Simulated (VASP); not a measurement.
# Au (Fm-3m) in VASP: further runs

The runs below take Au through single point, relaxation of cell and atoms, with BLYP+D3(BJ).

All numbers are computed with VASP 6.6.1; they aren't measurements. Logs are shortened: lines on timing, memory, paths and dates and some standing lists are left out, and cuts for length are marked.

### Step 1. The crystal as given

The structure is cubic, space group Fm-3m (No. 225). The conventional cell has a = 4.127 Å, b = 4.127 Å, c = 4.127 Å, α = 90.00°, β = 90.00°, γ = 90.00°. Au (site symmetry m-3m) has 12 Au at 2.92 Å as nearest neighbours.

### Step 2. Single point, BLYP+D3(BJ)

The input, INCAR:

```
PREC = Accurate
ENCUT = 520
EDIFF = 1E-7
ISMEAR = 0
SIGMA = 0.1
LREAL = False
LASPH = True
NELM = 60
ALGO = Normal
ISIF = 2
LWAVE = False
LCHARG = False
GGA = B5
ALDAX = 1.0
AGGAX = 1.0
AGGAC = 1.0
ALDAC = 0.0
IVDW = 12
VDW_S6 = 1.0
VDW_S8 = 2.6996
VDW_A1 = 0.4298
VDW_A2 = 4.2359
NBANDS = 12
```

The input, KPOINTS:

```
Automatic mesh
0
Gamma
  14 14 14
```

The input, POSCAR:

```
Au
1.0
    0.0000000000      2.0635474254      2.0635474254
    2.0635474254      0.0000000000      2.0635474254
    2.0635474254      2.0635474254      0.0000000000
Au
1
Direct
    0.0000000000      0.0000000000      0.0000000000
```

Potentials or basis: VASP PAW PBE potentials, release 64 (Au).

On the command line:

```console
$ cat potpaw_PBE.64/Au/POTCAR > POTCAR
$ mpirun -np 1 vasp_std > vasp.out
```

OUTCAR:

```text
PREC = Accurate
   ENCUT = 520
   EDIFF = 1E-7
   ISMEAR = 0
   LREAL = False
   LASPH = True
   NELM = 60
   ISIF = 2
   GGA = B5
   IVDW = 12
 IVDW          = 12

 ion  position               nearest neighbor table
   1  0.000  0.000  0.000-

  LATTYP: Found a face centered cubic cell.
 ALAT       =     4.1270948508

  Lattice vectors:

 A1 = (   0.0000000000,   2.0635474254,   2.0635474254)
 A2 = (   2.0635474254,   0.0000000000,   2.0635474254)
 A3 = (   2.0635474254,   2.0635474254,   0.0000000000)

Analysis of symmetry for initial positions (statically):
[... 5 lines left out ...]
 face centered cubic supercell.

 Subroutine GETGRP returns: Found 48 space group operations
 (whereof 48 operations were pure point group operations)
 out of a pool of 48 trial point group operations.

The static configuration has the point symmetry O_h .

Analysis of symmetry for dynamics (positions and initial velocities):
[... 5 lines left out ...]
 face centered cubic supercell.

 Subroutine GETGRP returns: Found 48 space group operations
 (whereof 48 operations were pure point group operations)
 out of a pool of 48 trial point group operations.

The dynamic configuration has the point symmetry O_h .

 Subroutine INISYM returns: Found 48 space group operations
 (whereof 48 operations are pure point group operations),
 and found     1 'primitive' translations

----------------------------------------------------------------------------------------

                                     Primitive cell

  volume of cell :      17.5741

  direct lattice vectors                    reciprocal lattice vectors
     0.000000000  2.063547425  2.063547425    -0.242301192  0.242301192  0.242301192
     2.063547425  0.000000000  2.063547425     0.242301192 -0.242301192  0.242301192
     2.063547425  2.063547425  0.000000000     0.242301192  0.242301192 -0.242301192

  length of vectors
     2.918296756  2.918296756  2.918296756     0.419677975  0.419677975  0.419677975

  position of ions in fractional coordinates (direct lattice)
     0.000000000  0.000000000  0.000000000

  ion indices of the primitive-cell ions
   primitive index   ion index
                 1           1

----------------------------------------------------------------------------------------

 KPOINTS: Automatic mesh

Automatic generation of k-mesh.
 Grid dimensions read from file:
 generate k-points for:   14   14   14

 Generating k-lattice:

  Cartesian coordinates                     Fractional coordinates (reciprocal lattice)
    -0.017307228  0.017307228  0.017307228     0.071428571  0.000000000  0.000000000
     0.017307228 -0.017307228  0.017307228     0.000000000  0.071428571  0.000000000
     0.017307228  0.017307228 -0.017307228     0.000000000  0.000000000  0.071428571

  Length of vectors
     0.029976998  0.029976998  0.029976998

  Shift w.r.t. Gamma in fractional coordinates (k-lattice)
     0.000000000  0.000000000  0.000000000

 Subroutine IBZKPT returns following result:
 ===========================================

 Found    104 irreducible k-points:

 Following reciprocal coordinates:
            Coordinates               Weight
  0.000000  0.000000  0.000000      1.000000
  0.071429  0.000000  0.000000      8.000000
  0.142857  0.000000  0.000000      8.000000
  0.214286  0.000000  0.000000      8.000000
  0.285714  0.000000  0.000000      8.000000
  0.357143  0.000000  0.000000      8.000000
[... 16 lines left out ...]
  0.214286  0.142857  0.000000     24.000000
  0.285714  0.142857  0.000000     24.000000
 [... further k-points ...]
   k-points           NKPTS =    104   k-points in BZ     NKDIM =    104   number of bands    NBANDS=     12
   number of dos      NEDOS =    301   number of ions     NIONS =      1
   total plane-waves  NPLWV =  13824
   dimension x,y,z NGX =    24 NGY =   24 NGZ =   24
   dimension x,y,z NGXF=    48 NGYF=   48 NGZF=   48
   ions per type =               1
   NGX,Y,Z   is equivalent  to a cutoff of  13.67, 13.67, 13.67 a.u.
   NGXF,Y,Z  is equivalent  to a cutoff of  27.34, 27.34, 27.34 a.u.
 SYSTEM =  unknown system
   PREC   = accura    normal or accurate (medium, high low for compatibility)
   ISTART =      0    job   : 0-new  1-cont  2-samecut
   ICHARG =      2    charge: 1-file 2-atom 10-const
   ISPIN  =      1    spin polarized calculation?
   LNONCOLLINEAR =      F non collinear calculations
   LSORBIT =      F    spin-orbit coupling
   LASPH  =      T    aspherical Exc in radial PAW
   ENCUT  =  520.0 eV  38.22 Ry    6.18 a.u.   5.43  5.43  5.43*2*pi/ulx,y,z
   NELM   =     60;   NELMIN=  2; NELMDL= -5     # of ELM steps
   EDIFF  = 0.1E-06   stopping-criterion for ELM
   LREAL  =      F    real-space projection
   EDIFFG = 0.1E-05   stopping-criterion for IOM
   NSW    =      0    number of steps for IOM
   IBRION =     -1    ionic relax: 0-MD 1-quasi-New 2-CG
   NFREE  =      0    steps in history (QN), initial steepest desc. (CG)
   ISIF   =      2    stress and relaxation
   ISYM   =      2    0-nonsym 1-usesym 2-fastsym
   POTIM  = 0.5000    time-step for ionic-motion
   TEBEG  =    0.0;   TEEND  =   0.0 temperature during run
   PSTRESS=    0.0 pullay stress
   NELECT =      11.0000    total number of electrons
   NUPDOWN=      -1.0000    fix difference up-down
   EMIN   =  10.00;   EMAX   =-10.00  energy-range for DOS
   EFERMI =   0.00;   METHOD = LEGACY
   ISMEAR =     0;   SIGMA  =   0.10  broadening in eV -4-tet -1-fermi 0-gaus
   EFERMI_NEDOS =   21; number of points for ismear=-14 and -15
   IALGO  =     38    algorithm
   IMIX   =      4    mixing-type and parameters
     AMIX     =   0.40;   BMIX     =  1.00
     AMIX_MAG =   1.60;   BMIX_MAG =  1.00
  volume/ion in A,a.u.               =      17.57       118.60
  Fermi-wavevector in a.u.,A,eV,Ry     =   1.400387  2.646347 26.682148  1.961083
  Thomas-Fermi vector in A             =   2.523352
   LORBIT       =      0    0 simple, 1 ext, 2 COOP (PROOUT), +10 PAW based schemes
   GGA     = B5    functional components
   LHFCALC =     F    Hartree Fock is set to
   AEXX    =    0.0000 exact exchange contribution
   IVDW    =    12    specifies the selected vdW correction
   LEPSILON=     F    determine dielectric tensor
   LRPA    =     F    only Hartree local field effects (RPA)
 non-spin polarized calculation
 Gauss-broadening in eV      SIGMA  =   0.10
  energy-cutoff  :      520.00
  volume of cell :       17.57
 maximum number of plane-waves:       495
 NGX is ok and might be reduce to    24
   NGX = 11   NGY = 11   NGZ = 11

 number of electron      11.0000001 magnetization

 Free energy of the ion-electron system (eV)
  ---------------------------------------------------
  ext. energy  EPLUGINS =         0.00000000
  ---------------------------------------------------
  free energy    TOTEN  =        -2.37045425 eV

  energy without entropy =       -2.36899372  energy(sigma->0) =       -2.36972398

 E-fermi :   9.5168     XC(G=0): -11.8891

 val. band max:        9.4733981508   @ k =   0.5000   0.0714   0.0000
 cond. band min:       9.5660593080   @ k =   0.5000   0.3571   0.1429
 fundamental gap:      0.0926611572
 Fermi energy:         9.5167749371

 k-point     1 :       0.0000    0.0000    0.0000
  band No.  band energies     occupation
      1       0.0962      2.00000
      2       4.9653      2.00000
      3       4.9653      2.00000
      4       4.9653      2.00000
      5       6.4008      2.00000
      6       6.4008      2.00000
      7      24.3819      0.00000
      8      28.0197      0.00000
      9      28.0197      0.00000
     10      28.0197      0.00000
     11      33.3286      0.00000
     12      37.2545      0.00000

 k-point     2 :       0.0714    0.0000    0.0000
  band No.  band energies     occupation
      1       0.2694      2.00000
      2       4.9137      2.00000
      3       5.0234      2.00000
      4       5.0234      2.00000
      5       6.3760      2.00000
      6       6.3760      2.00000
      7      24.5725      0.00000
      8      26.9750      0.00000
      9      28.2140      0.00000
     10      28.2140      0.00000
     11      33.9298      0.00000
     12      35.6117      0.00000

 k-point     3 :       0.1429    0.0000    0.0000
  band No.  band energies     occupation
      1       0.7640      2.00000
      2       4.8032      2.00000
      3       5.1579      2.00000
      4       5.1579      2.00000
      5       6.3459      2.00000
      6       6.3459      2.00000
      7      24.4552      0.00000
      8      25.4105      0.00000
      9      28.7249      0.00000
     10      28.7249      0.00000
     11      32.3103      0.00000
     12      34.4035      0.00000
[... 286 lines left out ...]
 k-point    23 :       0.2143    0.1429    0.0000
  band No.  band energies     occupation
      1       1.5512      2.00000
      2       4.3716      2.00000
      3       5.4629      2.00000
      4       5.5561      2.00000
      5       5.9633      2.00000
      6       6.7117      2.00000
      7      24.2399      0.00000
      8      25.9195      0.00000
      9      26.3031      0.00000
     10      27.7328      0.00000
     11      30.2457      0.00000
     12      33.9682      0.00000

 k-point    24 :       0.2857    0.1429    0.0000
  band No.  band energies     occupation
      1       2.2556      2.00000
      2       4.3096      2.00000
      3       5.2489      2.00000
      4       5.6274      2.00000
      5       6.4700      2.00000
      6       6.9455      2.00000
      7      21.4626      0.00000
      8      25.6981      0.00000
      9      25.8717      0.00000
     10      27.7707      0.00000
     11      30.2775      0.00000
     12      33.8493      0.00000

 [... further k-points ...]

------------------------ aborting loop because EDIFF is reached ----------------------------------------

 Edisp (eV)   -1.48904

 E8    (eV) :    -1.1095

  FORCE on cell =-STRESS in cart. coord.  units (eV):
  Direction    XX          YY          ZZ          XY          YZ          ZX
  --------------------------------------------------------------------------------------
  -------------------------------------------------------------------------------------
  Total       0.07678     0.07678     0.07678     0.00000     0.00000    -0.00000
  in kB       6.99986     6.99986     6.99986     0.00000     0.00000    -0.00000
  external pressure =        7.00 kB  Pullay stress =        0.00 kB

 VOLUME and BASIS-vectors are now :
 -----------------------------------------------------------------------------
  energy-cutoff  :      520.00
  volume of cell :       17.57
      direct lattice vectors                 reciprocal lattice vectors
     0.000000000  2.063547425  2.063547425    -0.242301192  0.242301192  0.242301192
     2.063547425  0.000000000  2.063547425     0.242301192 -0.242301192  0.242301192
     2.063547425  2.063547425  0.000000000     0.242301192  0.242301192 -0.242301192

 POSITION                                       TOTAL-FORCE (eV/Angst)
 -----------------------------------------------------------------------------------
      0.00000      0.00000      0.00000        -0.000000     -0.000000      0.000000
 -----------------------------------------------------------------------------------
    total drift:                               -0.000000     -0.000000     -0.000000

  FREE ENERGIE OF THE ION-ELECTRON SYSTEM (eV)
  ---------------------------------------------------
  free  energy   TOTEN  =        -3.8594942919 eV

  energy  without entropy=       -3.8580337612  energy(sigma->0) =       -3.85876403
```

Run time: 12 s. Hardware: 1 thread of Intel Xeon Platinum 8559C (Emerald Rapids), shared host; peak memory 0.16 GiB.

Results:

```
Free energy                : -3.8595 eV
Pressure                   : 0.7 GPa
Band gap on the k mesh     : none (metal or under the smearing width)
Dispersion energy per atom : -1.489 eV
```

Levels at points of the mesh, in eV from the Fermi level:
```
           k point  band 2  band 3  band 4  band 5  band 6  band 7  band 8  band 9  band 10  band 11
(0.00, 0.00, 0.00)   -4.55   -4.55   -4.55   -3.12   -3.12   14.87   18.50   18.50    18.50    23.81
(0.50, 0.00, 0.00)   -4.58   -4.58   -1.96   -1.96   -0.58    2.90   14.35   16.91    16.91    24.77
(0.50, 0.50, 0.00)   -6.48   -2.01   -1.66   -1.66    1.29    5.50   10.00   10.00    17.30    19.78
```

Caveat: the PAW data sets were made with another functional, which shifts forces and pressure a little; pairwise dispersion overbinds metals, which lowers pressure and volume.

### Step 3. Relaxation of cell and atoms, BLYP+D3(BJ)

This run uses another cell than the first one, of 16.88 Å³/atom, 0.960 times its volume.

The input, INCAR:

```
SYSTEM = Au
  PREC = Accurate
  ENCUT = 600
  EDIFF = 1E-6
  ISMEAR = 0
  SIGMA = 0.1
  LREAL = .FALSE.
  LASPH = .TRUE.
  NELM = 80
  ALGO = Normal
  ISIF = 3
  LWAVE = .FALSE.
  LCHARG = .FALSE.
  GGA = B5
  ALDAX = 1.0
  AGGAX = 1.0
  AGGAC = 1.0
  ALDAC = 0.0
  IVDW = 12
  VDW_S6 = 1.0
  VDW_S8 = 2.6996
  VDW_A1 = 0.4298
  VDW_A2 = 4.2359
  IBRION = 2
  NSW = 80
  EDIFFG = -0.005
```

The input, KPOINTS:

```
Automatic mesh
0
G
  14 14 14
  0 0 0
```

The input, POSCAR:

```
Au
1.0
    0.0000000000      2.0360000000      2.0360000000
    2.0360000000      0.0000000000      2.0360000000
    2.0360000000      2.0360000000      0.0000000000
Au
1
Direct
    0.0000000000      0.0000000000      0.0000000000
```

Potentials or basis: VASP PAW PBE potentials, release 64 (Au).

On the command line:

```console
$ cat potpaw_PBE.64/Au/POTCAR > POTCAR
$ mpirun -np 1 vasp_std > vasp.out
```

OUTCAR:

```text
SYSTEM = Au
   PREC = Accurate
   ENCUT = 600
   EDIFF = 1E-6
   ISMEAR = 0
   LREAL = .FALSE.
   LASPH = .TRUE.
   NELM = 80
   ISIF = 3
   GGA = B5
   IVDW = 12
   IBRION = 2
   NSW = 80
   EDIFFG = -0.005
 IVDW          = 12

 ion  position               nearest neighbor table
   1  0.000  0.000  0.000-

  LATTYP: Found a face centered cubic cell.
 ALAT       =     4.0720000000

  Lattice vectors:

 A1 = (   0.0000000000,   2.0360000000,   2.0360000000)
 A2 = (   2.0360000000,   0.0000000000,   2.0360000000)
 A3 = (   2.0360000000,   2.0360000000,   0.0000000000)

Analysis of symmetry for initial positions (statically):
[... 5 lines left out ...]
 face centered cubic supercell.

 Subroutine GETGRP returns: Found 48 space group operations
 (whereof 48 operations were pure point group operations)
 out of a pool of 48 trial point group operations.

The static configuration has the point symmetry O_h .

Analysis of symmetry for dynamics (positions and initial velocities):
[... 5 lines left out ...]
 face centered cubic supercell.

 Subroutine GETGRP returns: Found 48 space group operations
 (whereof 48 operations were pure point group operations)
 out of a pool of 48 trial point group operations.

The dynamic configuration has the point symmetry O_h .

 Subroutine INISYM returns: Found 48 space group operations
 (whereof 48 operations are pure point group operations),
 and found     1 'primitive' translations
[... 129 lines left out ...]
 maximum number of plane-waves:       588
   NGX = 11   NGY = 11   NGZ = 11

--------------------------------------- Ionic step        1  -------------------------------------------

 number of electron      10.9999999 magnetization

 Free energy of the ion-electron system (eV)
  ---------------------------------------------------
  ext. energy  EPLUGINS =         0.00000000
  ---------------------------------------------------
  free energy    TOTEN  =        -2.28836984 eV

  energy without entropy =       -2.28727001  energy(sigma->0) =       -2.28781993

 E-fermi :  10.2020     XC(G=0): -12.1216

 val. band max:       10.1171630739   @ k =   0.5000   0.2857   0.1429
 cond. band min:      10.2755969580   @ k =   0.5000   0.3571   0.1429
 fundamental gap:      0.1584338840
 Fermi energy:        10.2020328269

 k-point     1 :       0.0000    0.0000    0.0000
  band No.  band energies     occupation
      1       0.3546      2.00000
      2       5.4248      2.00000
      3       5.4248      2.00000
      4       5.4248      2.00000
      5       6.9661      2.00000
      6       6.9661      2.00000
      7      25.0030      0.00000
      8      28.8832      0.00000
      9      28.8832      0.00000
[... 392 lines left out ...]
--------------------------------------- Ionic step        4  -------------------------------------------

 number of electron      11.0000002 magnetization

 Free energy of the ion-electron system (eV)
  ---------------------------------------------------
  ext. energy  EPLUGINS =         0.00000000
  ---------------------------------------------------
  free energy    TOTEN  =        -2.37786906 eV

  energy without entropy =       -2.37635867  energy(sigma->0) =       -2.37711386

 E-fermi :   9.4333     XC(G=0): -11.8593

 val. band max:        9.4004602709   @ k =   0.5000   0.0714   0.0000
 cond. band min:       9.4775930234   @ k =   0.5000   0.3571   0.1429
 fundamental gap:      0.0771327525
 Fermi energy:         9.4332839276

 k-point     1 :       0.0000    0.0000    0.0000
  band No.  band energies     occupation
      1       0.0640      2.00000
      2       4.9077      2.00000
      3       4.9077      2.00000
      4       4.9077      2.00000
      5       6.3300      2.00000
      6       6.3300      2.00000
      7      24.3034      0.00000
      8      27.9099      0.00000
      9      27.9099      0.00000
[... 308 lines left out ...]
  FREE ENERGIE OF THE ION-ELECTRON SYSTEM (eV)
  ---------------------------------------------------
  free  energy   TOTEN  =        -3.8589690970 eV

  energy  without entropy=       -3.8574587044  energy(sigma->0) =       -3.85821390

 reached required accuracy - stopping structural energy minimisation
```

It took 32 s on 1 thread of Intel Xeon Platinum 8559C (Emerald Rapids), shared host; peak memory 0.16 GiB.

Results:

```yaml
Free_energy: -3.8590 eV
Relaxed_volume: 17.67 Å³/atom
Relaxed_cell: a = 2.923 Å, b = 2.923 Å, c = 2.923 Å, α = 60.00°, β = 60.00°, γ = 60.00°
Space_group_after_relaxing_to_0.05_Å: Fm-3m (No. 225)
Energy_gained_by_relaxing: 18.0 meV/atom
Ionic_steps: 4
Pressure_after_relaxing: 0.0 GPa
Band_gap_on_the_k_mesh: none (metal or under the smearing width)
Dispersion_energy_per_atom: -1.481 eV
```

The path:
```
step  energy change (eV)  largest force (eV/Å)  pressure (GPa)  volume (Å³)
   1              0.0000                0.0000            7.77        16.88
   2              0.0192                0.0000           -8.49        18.96
   3             -0.0180                0.0000           -0.14        17.68
   4             -0.0180                0.0000           -0.02        17.67
```

Final structure:
```xyz
1
Lattice="0.0000 2.0671 2.0671 2.0671 0.0000 2.0671 2.0671 2.0671 0.0000" Properties=species:S:1:pos:R:3 pbc="T T T"
Au    0.0000    0.0000    0.0000
```

Caveat: the PAW data sets were made with another functional, which shifts forces and pressure a little; pairwise dispersion overbinds metals, which lowers pressure and volume. Zero-point motion and thermal expansion aren't in these numbers.
